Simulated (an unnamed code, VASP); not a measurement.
# GaP in two plane-wave programs

Aim: how closely do two programs agree when they are given the same cell, functional and k mesh? The cell is taken from a series of runs on this material, whose earlier steps may have relaxed, scaled, displaced or heated it; both programs get it as it stands.

Program: the unnamed code. Level of theory: plane waves, with VASP 6.6.1 beside it; PBE. Results are calculated unless marked as measured.

## 1. Starting point

The structure is trigonal, space group R3m (No. 160). The conventional cell has a = 4.049 Å, b = 4.049 Å, c = 9.394 Å, α = 90.00°, β = 90.00°, γ = 120.00°. P has 4 Ga at 2.39 to 2.45 Å nearest. Nearest to Ga lie 4 P at 2.39 to 2.45 Å. Farther neighbours are not listed.

Coordinates:

```xyz
2
Lattice="-0.1011 2.7622 2.7622 2.7622 -0.1011 2.7622 2.7622 2.7622 -0.1011" Properties=species:S:1:pos:R:3 pbc="T T T"
P     4.0561    4.0561    4.0561
Ga    0.0115    0.0115    0.0115
```

## 2. VASP: zone-centre phonons, PBE

Second derivatives magnify differences that forces hide, and they need a tight electronic threshold.

Lines of VASP's logs that name or quote its potential files are left out.

File INCAR:

```
SYSTEM = GaP
PREC = Accurate
ENCUT = 500
EDIFF = 1E-08
NELM = 120
ISMEAR = 0
SIGMA = 0.01
LREAL = .FALSE.
ALGO = Normal
GGA = PE
NBANDS = 15
LORBIT = 11
LWAVE = .FALSE.
LCHARG = .FALSE.
ISIF = 2
IBRION = 8
LEPSILON = .TRUE.
LASPH = .TRUE.
GGA_COMPAT = .FALSE.
EFERMI = MIDGAP
KPAR = 2
```

File POSCAR:

```
GaP
1.0
   -0.1011467291      2.7622435998      2.7622435998
    2.7622435998     -0.1011467291      2.7622435998
    2.7622435998      2.7622435998     -0.1011467291
P Ga
1 1
Direct
    0.7478881236      0.7478881236      0.7478881236
    0.0021118764      0.0021118764      0.0021118764
```

File KPOINTS:

```
Automatic mesh
0
Gamma
12 12 12
0 0 0
```

PAW data sets: P and Ga_d (PBE family, release 64).

The run is started by

```
> mpirun -np 2 vasp_std
```

Numbers of over 12 decimals in the logs are rounded to 6 here.

What it wrote:

```text
[banner, memory and clock lines left out]
running    2 mpi-ranks, on    1 nodes
 distrk:  each k-point on    1 cores,    2 groups
 distr:  one band on    1 cores,    1 groups

 POSCAR found type information on POSCAR P Ga
 POSCAR found :  2 types and       2 ions
 LDA part: xc-table for (Slater+PW92), standard interpolation
 POSCAR, INCAR and KPOINTS ok, starting setup
 FFT: planning ... GRIDC
 FFT: planning ... GRID_SOFT
 FFT: planning ... GRID
 WAVECAR not read
 entering main loop
       N       E                     dE             d eps       ncg     rms          rms(c)
DAV:   1     0.806995129509E+02    0.80700E+02   -0.89508E+03  5789   0.164E+03
DAV:   2    -0.290254401618E+01   -0.83602E+02   -0.79726E+02  6405   0.313E+02
DAV:   3    -0.919725173372E+01   -0.62947E+01   -0.62689E+01  7063   0.686E+01
DAV:   4    -0.930571934239E+01   -0.10847E+00   -0.10843E+00  7033   0.992E+00
DAV:   5    -0.930803164109E+01   -0.23123E-02   -0.23121E-02  7557   0.124E+00    0.384E+00
DAV:   6    -0.907859298953E+01    0.22944E+00   -0.40374E-01  8777   0.101E+01    0.249E+00
DAV:   7    -0.905784230118E+01    0.20751E-01   -0.84856E-02  7379   0.191E+00    0.103E+00
DAV:   8    -0.905829628286E+01   -0.45398E-03   -0.12782E-02  6966   0.138E+00    0.138E-01
DAV:   9    -0.905871293558E+01   -0.41665E-03   -0.13908E-03  7356   0.558E-01    0.919E-02
DAV:  10    -0.905879175927E+01   -0.78824E-04   -0.11695E-04  7654   0.986E-02    0.468E-02
DAV:  11    -0.905886916242E+01   -0.77403E-04   -0.99269E-05  6699   0.905E-02    0.505E-03
DAV:  12    -0.905886960265E+01   -0.44023E-06   -0.55326E-06  7381   0.265E-02    0.323E-03
DAV:  13    -0.905887000750E+01   -0.40486E-06   -0.10742E-06  6946   0.755E-03    0.146E-03
DAV:  14    -0.905886998357E+01    0.23937E-07   -0.70591E-08  7609   0.274E-03    0.617E-04
DAV:  15    -0.905886999771E+01   -0.14144E-07   -0.12342E-08  6093   0.771E-04    0.276E-04
DAV:  16    -0.905887000181E+01   -0.41036E-08   -0.14756E-09  4172   0.402E-04
   1 F= -.90588700E+01 E0= -.90588700E+01  d E =0.000000E+00
 Linear response reoptimize wavefunctions to high precision
DAV:   1    -0.905887000140E+01    0.41837E-09   -0.31720E-10  5677   0.228E-04
DAV:   2    -0.905887000139E+01    0.27285E-11   -0.69691E-11  3437   0.747E-05
 Linear response G [H, r] |phi>, progress :
  Direction:   1
       N       E                     dE             d eps       ncg     rms
RMM:   1    -0.385175316927E+02   -0.38518E+02    0.18617E+02  6597   0.218E+02
RMM:   2    -0.458685377547E+02   -0.73510E+01   -0.21457E+01 12015   0.324E+01
RMM:   3    -0.468277991685E+02   -0.95926E+00   -0.21630E+00 11823   0.794E+00
RMM:   4    -0.468419882947E+02   -0.14189E-01   -0.12457E-01 12348   0.224E+00
RMM:   5    -0.468458652069E+02   -0.38769E-02   -0.18965E-02 12553   0.621E-01
RMM:   6    -0.468449293829E+02    0.93582E-03    0.17425E-03 12804   0.206E-01
RMM:   7    -0.468452699726E+02   -0.34059E-03   -0.33756E-04 12725   0.758E-02
RMM:   8    -0.468452513172E+02    0.18655E-04    0.29505E-05 12924   0.317E-02
RMM:   9    -0.468452632404E+02   -0.11923E-04   -0.48445E-05 12835   0.141E-02
RMM:  10    -0.468452610496E+02    0.21908E-05   -0.17605E-05 12772   0.736E-03
RMM:  11    -0.468452626864E+02   -0.16368E-05   -0.32557E-05 11489   0.434E-03
RMM:  12    -0.468452615218E+02    0.11646E-05   -0.20001E-05  9977   0.308E-03
RMM:  13    -0.468452617533E+02   -0.23152E-06   -0.23263E-05  8263   0.253E-03
RMM:  14    -0.468452614247E+02    0.32859E-06   -0.19740E-05  7020   0.228E-03
RMM:  15    -0.468452611997E+02    0.22503E-06   -0.17579E-05  6417   0.216E-03
RMM:  16    -0.468452616661E+02   -0.46637E-06   -0.22338E-05  6126   0.210E-03
RMM:  17    -0.468452608623E+02    0.80375E-06   -0.14237E-05  5898   0.206E-03
RMM:  18    -0.468452609416E+02   -0.79322E-07   -0.14761E-05  5731   0.207E-03
 Linear response G [H, r] |phi>, progress :
  Direction:   2
       N       E                     dE             d eps       ncg     rms
RMM:   1    -0.390282220089E+02   -0.39028E+02    0.15326E+02  6690   0.222E+02
RMM:   2    -0.506282173544E+02   -0.11600E+02   -0.14754E+01 12101   0.322E+01
RMM:   3    -0.522319813739E+02   -0.16038E+01   -0.20331E+00 11672   0.788E+00
RMM:   4    -0.522453514658E+02   -0.13370E-01   -0.12768E-01 12218   0.233E+00
RMM:   5    -0.522500233928E+02   -0.46719E-02   -0.24531E-02 12361   0.645E-01
RMM:   6    -0.522486808084E+02    0.13426E-02    0.18391E-03 12613   0.214E-01
RMM:   7    -0.522490629735E+02   -0.38217E-03   -0.67452E-04 12599   0.777E-02
RMM:   8    -0.522490144223E+02    0.48551E-04    0.20325E-05 12799   0.323E-02
RMM:   9    -0.522490268543E+02   -0.12432E-04   -0.63135E-05 12797   0.142E-02
RMM:  10    -0.522490246942E+02    0.21600E-05   -0.31322E-05 12670   0.740E-03
RMM:  11    -0.522490250379E+02   -0.34371E-06   -0.32758E-05 11548   0.440E-03
RMM:  12    -0.522490251767E+02   -0.13881E-06   -0.33716E-05 10266   0.319E-03
[...]
N       E                     dE             d eps       ncg     rms          rms(c)
RMM:   1    -0.231116956154E+00   -0.23112E+00    0.65832E+00  6241   0.871E+00
RMM:   2    -0.182243776908E+01   -0.15913E+01   -0.92713E-02 11440   0.195E+00
RMM:   3    -0.182865868166E+01   -0.62209E-02   -0.31195E-02 12425   0.615E-01
RMM:   4    -0.182901332190E+01   -0.35464E-03   -0.73901E-04 12121   0.140E-01
[...]
RMM:  13    -0.146121192312E+01   -0.91870E-06   -0.39780E-07 24887   0.237E-04    0.248E-05
RMM:  14    -0.146121102077E+01    0.90235E-06   -0.80909E-08 14450   0.101E-04    0.492E-06
 change of polarisation eV/A/(eV/A) component  1 :     2.696     0.506    -0.635
 dielectric tensor                  component  1 :    11.970     2.058    -2.586
 Linear response to external field, progress :
  Direction:   2
       N       E                     dE             d eps       ncg     rms          rms(c)
RMM:   1    -0.205861662716E+00   -0.20586E+00    0.48200E+00 15631   0.782E+00
RMM:   2    -0.140803466426E+01   -0.12022E+01   -0.83488E-02 29073   0.180E+00    0.162E+00
RMM:   3    -0.137783401584E+01    0.30201E-01   -0.32642E-02 29104   0.105E+00    0.961E-01
RMM:   4    -0.143542891926E+01   -0.57595E-01   -0.32818E-02 29282   0.105E+00    0.191E-01
RMM:   5    -0.145291198895E+01   -0.17483E-01   -0.19820E-03 29672   0.319E-01    0.451E-02
RMM:   6    -0.145969641856E+01   -0.67844E-02   -0.17806E-04 30330   0.117E-01    0.353E-02
RMM:   7    -0.146079085467E+01   -0.10944E-02   -0.33988E-05 28250   0.480E-02    0.270E-03
RMM:   8    -0.146122660685E+01   -0.43575E-03    0.46994E-06 31005   0.178E-02    0.184E-03
RMM:   9    -0.146119692405E+01    0.29683E-04    0.50750E-06 29490   0.710E-03    0.776E-04
RMM:  10    -0.146121392060E+01   -0.16997E-04    0.11546E-06 29751   0.296E-03    0.235E-04
RMM:  11    -0.146121111910E+01    0.28015E-05    0.81507E-07 30334   0.133E-03    0.136E-04
RMM:  12    -0.146120725043E+01    0.38687E-05    0.25607E-07 30223   0.545E-04    0.386E-05
RMM:  13    -0.146120810840E+01   -0.85797E-06   -0.40072E-09 24710   0.236E-04    0.244E-05
RMM:  14    -0.146120724058E+01    0.86782E-06    0.31100E-08 14472   0.100E-04    0.468E-06
 change of polarisation eV/A/(eV/A) component  2 :     0.305     2.696    -0.435
 dielectric tensor                  component  2 :     1.239    11.970    -1.770
 Linear response to external field, progress :
  Direction:   3
       N       E                     dE             d eps       ncg     rms          rms(c)
RMM:   1    -0.208612433446E+00   -0.20861E+00    0.47925E+00 15629   0.781E+00
RMM:   2    -0.140804254197E+01   -0.11994E+01   -0.83696E-02 29066   0.180E+00    0.162E+00
RMM:   3    -0.137785139647E+01    0.30191E-01   -0.32843E-02 29097   0.104E+00    0.961E-01
RMM:   4    -0.143539799810E+01   -0.57547E-01   -0.32610E-02 29281   0.105E+00    0.191E-01
RMM:   5    -0.145295720007E+01   -0.17559E-01   -0.21815E-03 29674   0.319E-01    0.450E-02
RMM:   6    -0.145970798658E+01   -0.67508E-02   -0.23183E-04 30344   0.117E-01    0.353E-02
RMM:   7    -0.146079703490E+01   -0.10890E-02   -0.55415E-05 28237   0.480E-02    0.271E-03
RMM:   8    -0.146122834324E+01   -0.43131E-03    0.77864E-06 31004   0.178E-02    0.185E-03
RMM:   9    -0.146120031097E+01    0.28032E-04   -0.45754E-06 29475   0.708E-03    0.779E-04
RMM:  10    -0.146121629758E+01   -0.15987E-04    0.36982E-07 29781   0.295E-03    0.235E-04
RMM:  11    -0.146121351966E+01    0.27779E-05   -0.11618E-06 30285   0.133E-03    0.137E-04
RMM:  12    -0.146120935791E+01    0.41618E-05    0.32734E-07 30209   0.544E-04    0.387E-05
RMM:  13    -0.146121028430E+01   -0.92639E-06   -0.38825E-07 24781   0.236E-04    0.247E-05
RMM:  14    -0.146120938384E+01    0.90046E-06   -0.75201E-08 14471   0.100E-04    0.492E-06
 change of polarisation eV/A/(eV/A) component  3 :     0.507    -0.636     2.696
 dielectric tensor                  component  3 :     2.063    -2.590    11.970
 Linear response DOF=           2
 Linear response progress:
  Degree of freedom:   1/  2
       N       E                     dE             d eps       ncg     rms          rms(c)
RMM:   1    -0.510112275108E-01   -0.51011E-01    0.60147E-03 32344   0.162E+00
RMM:   2    -0.472400629542E-01    0.37712E-02   -0.52346E-03 26358   0.464E-01    0.110E-01
RMM:   3    -0.473281352460E-01   -0.88072E-04   -0.36377E-04 28961   0.145E-01    0.553E-02
RMM:   4    -0.476423035405E-01   -0.31417E-03   -0.52484E-05 28717   0.576E-02    0.108E-02
RMM:   5    -0.476769685980E-01   -0.34665E-04   -0.52166E-06 30376   0.205E-02    0.697E-03
RMM:   6    -0.476598701210E-01    0.17098E-04   -0.12127E-06 28368   0.807E-03    0.358E-03
RMM:   7    -0.476605109149E-01   -0.64079E-06   -0.49742E-07 28271   0.333E-03    0.794E-04
RMM:   8    -0.476586972803E-01    0.18136E-05   -0.18644E-08 28550   0.124E-03    0.247E-04
RMM:   9    -0.476580245877E-01    0.67269E-06    0.20646E-08 29889   0.470E-04    0.560E-05
RMM:  10    -0.476580310272E-01   -0.64395E-08    0.28152E-09 28072   0.179E-04    0.894E-06
 first order change of Fermi-energy  -0.27101E+00
 force on displaced ion       1 direction 1 :  -7.909  -0.471  -0.471
 Born effective charge ion    1 direction 1 :  -2.352   0.094   0.094
 Linear response progress:
  Degree of freedom:   2/  2
       N       E                     dE             d eps       ncg     rms          rms(c)
RMM:   1    -0.163899531864E+00   -0.16390E+00    0.66463E-02 17952   0.791E+00
RMM:   2    -0.162706876601E+00    0.11927E-02   -0.24943E-02 27637   0.138E+00    0.489E-02
RMM:   3    -0.163011692949E+00   -0.30482E-03   -0.35729E-03 29203   0.415E-01    0.360E-02
RMM:   4    -0.162801517691E+00    0.21018E-03   -0.14870E-03 30456   0.179E-01    0.142E-02
RMM:   5    -0.162769594093E+00    0.31924E-04   -0.39793E-05 30729   0.470E-02    0.525E-03
RMM:   6    -0.162775136796E+00   -0.55427E-05    0.25687E-06 29491   0.181E-02    0.804E-04
RMM:   7    -0.162780759552E+00   -0.56228E-05    0.24263E-06 30124   0.760E-03    0.264E-04
RMM:   8    -0.162782441455E+00   -0.16819E-05    0.22431E-06 30343   0.326E-03    0.108E-04
RMM:   9    -0.162783110497E+00   -0.66904E-06    0.10881E-06 29674   0.136E-03    0.253E-05
RMM:  10    -0.162783027968E+00    0.82529E-07    0.69631E-07 30314   0.618E-04    0.120E-05
RMM:  11    -0.162783172511E+00   -0.14454E-06    0.24370E-07 29739   0.283E-04    0.484E-06
RMM:  12    -0.162783165708E+00    0.68028E-08    0.20470E-07 30485   0.133E-04    0.352E-06
RMM:  13    -0.162783196425E+00   -0.30717E-07    0.46984E-08 29933   0.634E-05    0.148E-06
RMM:  14    -0.162783201060E+00   -0.46341E-08    0.49128E-08 29344   0.306E-05    0.677E-07
 first order change of Fermi-energy   0.27145E+00
 force on displaced ion       2 direction 1 :  -7.912  -0.472  -0.472
 Born effective charge ion    2 direction 1 :   2.334  -0.095  -0.095
 Born effective charges drift removed
 Linear response finished
```

Parts of OUTCAR (step 2):

```text
ion  position               nearest neighbor table
   1  0.748  0.748  0.748-   2 2.39   2 2.45   2 2.45   2 2.45
   2  0.002  0.002  0.002-   1 2.39   1 2.45   1 2.45   1 2.45

  LATTYP: Found a trigonal (rhomboedric) cell.
 ALAT       =     3.9077116155
 COS(alpha) =     0.4630719461

 Subroutine GETGRP returns: Found  6 space group operations
 (whereof  6 operations were pure point group operations)

The static configuration has the point symmetry C_3v.

 Found    189 irreducible k-points:

   k-points           NKPTS =    189   k-points in BZ     NKDIM =    189   number of bands    NBANDS=     15

   dimension x,y,z NGX =    28 NGY =   28 NGZ =   28
   dimension x,y,z NGXF=    56 NGYF=   56 NGZF=   56

   ENCUT  =  500.0 eV  36.75 Ry    6.06 a.u.   7.12  7.12  7.12*2*pi/ulx,y,z

   NELECT =      18.0000    total number of electrons

 k-points in reciprocal lattice and weights: Automatic mesh
   0.00000000  0.00000000  0.00000000       0.001
   0.08333333  0.00000000 -0.00000000       0.003
   0.16666667  0.00000000 -0.00000000       0.003
   0.25000000  0.00000000  0.00000000       0.003
   0.33333333 -0.00000000  0.00000000       0.003
   0.41666667  0.00000000  0.00000000       0.003
   0.50000000  0.00000000  0.00000000       0.002
   0.08333333  0.08333333  0.00000000       0.003
   0.16666667  0.08333333  0.00000000       0.007
[...]
-0.41666667  0.50000000  0.41666667       0.003
   0.50000000  0.50000000  0.50000000       0.001

 average (electrostatic) potential at core
       1 -84.2657       2 -66.2177

  Total       -1.1379352     -1.1379352     -1.1379352      0.5656260      0.5656260      0.5656260
  in kB      -41.0015359    -41.0015359    -41.0015359     20.3803673     20.3803673     20.3803673
  external PRESSURE =     -41.0015359 kB  Pullay stress =       0.0000000 kB

  energy-cutoff  :      500.00
  volume of cell :       44.47
      direct lattice vectors                 reciprocal lattice vectors
    -0.101146729  2.762243600  2.762243600    -0.171361502  0.177874852  0.177874852
     2.762243600 -0.101146729  2.762243600     0.177874852 -0.171361502  0.177874852
     2.762243600  2.762243600 -0.101146729     0.177874852  0.177874852 -0.171361502

 POSITION                                       TOTAL-FORCE (eV/Angst)
 -----------------------------------------------------------------------------------
      4.05605      4.05605      4.05605         0.002169      0.002169      0.002169
      0.01145      0.01145      0.01145        -0.002169     -0.002169     -0.002169
 -----------------------------------------------------------------------------------
    total drift:                               -0.000130     -0.000130     -0.000130

 MACROSCOPIC STATIC DIELECTRIC TENSOR (including local field effects in DFT)
 ------------------------------------------------------
          11.969730    -0.264134    -0.264134
          -0.264134    11.969730    -0.264134
          -0.264134    -0.264134    11.969730
 ------------------------------------------------------

 PIEZOELECTRIC TENSOR (including local field effects)  for field in x, y, z        (C/m^2)
          XX          YY          ZZ          XY          YZ          ZX
  --------------------------------------------------------------------------------
  x     0.06311    -0.07870    -0.07870    -0.00868     0.85771    -0.00869
  y    -0.07870     0.06311    -0.07870    -0.00869    -0.00868     0.85771
  z    -0.07870    -0.07870     0.06311     0.85771    -0.00869    -0.00868

 BORN EFFECTIVE CHARGES (including local field effects) (in |e|, cummulative output)
 ---------------------------------------------------------------------------------
 ion    1
    1    -2.34320     0.09414     0.09414
    2     0.09414    -2.34320     0.09414
    3     0.09414     0.09414    -2.34320
 ion    2
    1     2.34320    -0.09414    -0.09414
    2    -0.09414     2.34320    -0.09414
    3    -0.09414    -0.09414     2.34320

 Eigenvectors and eigenvalues of the dynamical matrix
 ----------------------------------------------------

   1 f  =   10.043486 THz    63.105083 2PiTHz  335.014631 cm-1    41.536502 meV
             X         Y         Z           dx          dy          dz
      4.056052  4.056052  4.056052     0.480379    0.480379    0.480379
      0.011453  0.011453  0.011453    -0.320265   -0.320265   -0.320265

   2 f  =    9.207349 THz    57.851483 2PiTHz  307.124117 cm-1    38.078520 meV
             X         Y         Z           dx          dy          dz
      4.056052  4.056052  4.056052    -0.059395    0.615816   -0.556421
      0.011453  0.011453  0.011453     0.039591   -0.410493    0.370901

   3 f  =    9.207349 THz    57.851483 2PiTHz  307.124117 cm-1    38.078520 meV
             X         Y         Z           dx          dy          dz
      4.056052  4.056052  4.056052     0.676791   -0.286958   -0.389833
      0.011453  0.011453  0.011453    -0.451138    0.191282    0.259856

   4 f/i=    0.000430 THz     0.002703 2PiTHz    0.014351 cm-1     0.001779 meV
             X         Y         Z           dx          dy          dz
      4.056052  4.056052  4.056052    -0.226901    0.452871   -0.225970
      0.011453  0.011453  0.011453    -0.340394    0.679392   -0.338998

   5 f/i=    0.000430 THz     0.002703 2PiTHz    0.014351 cm-1     0.001779 meV
             X         Y         Z           dx          dy          dz
      4.056052  4.056052  4.056052    -0.391929   -0.000537    0.392467
      0.011453  0.011453  0.011453    -0.587968   -0.000806    0.588774

   6 f/i=    0.001223 THz     0.007681 2PiTHz    0.040779 cm-1     0.005056 meV
             X         Y         Z           dx          dy          dz
      4.056052  4.056052  4.056052    -0.320265   -0.320265   -0.320265
      0.011453  0.011453  0.011453    -0.480379   -0.480379   -0.480379

 MACROSCOPIC STATIC DIELECTRIC TENSOR IONIC CONTRIBUTION
 ------------------------------------------------------
           2.877954    -0.371636    -0.371636
          -0.371636     2.877954    -0.371636
          -0.371636    -0.371636     2.877954
 ------------------------------------------------------

 ELASTIC MODULI CONTR FROM IONIC RELAXATION (kBar)
 Direction    XX          YY          ZZ          XY          YZ          ZX
 --------------------------------------------------------------------------------
 XX          -7.7167     -7.5252     -7.5252    -17.9114    -21.2582    -18.3960
 YY          -7.5252     -7.7167     -7.5252    -18.3960    -17.9114    -21.2582
 ZZ          -7.5252     -7.5252     -7.7167    -21.2582    -18.3960    -17.9114
 XY         -17.9114    -18.3960    -21.2582    -82.6843    -31.4341    -31.4341
 YZ         -21.2582    -17.9114    -18.3960    -31.4341    -82.6843    -31.4341
 ZX         -18.3960    -21.2582    -17.9114    -31.4341    -31.4341    -82.6843
 --------------------------------------------------------------------------------

 PIEZOELECTRIC TENSOR IONIC CONTR  for field in x, y, z        (C/m^2)
          XX          YY          ZZ          XY          YZ          ZX
  --------------------------------------------------------------------------------
  x    -0.08480    -0.06132    -0.06132    -0.01829    -0.42853    -0.07769
  y    -0.06132    -0.08480    -0.06132    -0.07769    -0.01829    -0.42853
  z    -0.06132    -0.06132    -0.08480    -0.42853    -0.07769    -0.01829
```

(Part 1 of 2 ends here.)

[Lines on the potential files, build, host, timing and source positions are cut from VASP's logs without a mark.]

[Logs are printed without paths, hosts, clocks, repeated set-up lines and the standing remarks that a program may print on its own settings, such as how far it seeks lower states.]

[Hosts, paths, dates, database ids (printed as entryN), source tags and the programs' standing remarks are cut or masked in the printed files.]

[VASP runs that did not converge can be left out without a line of their own.]
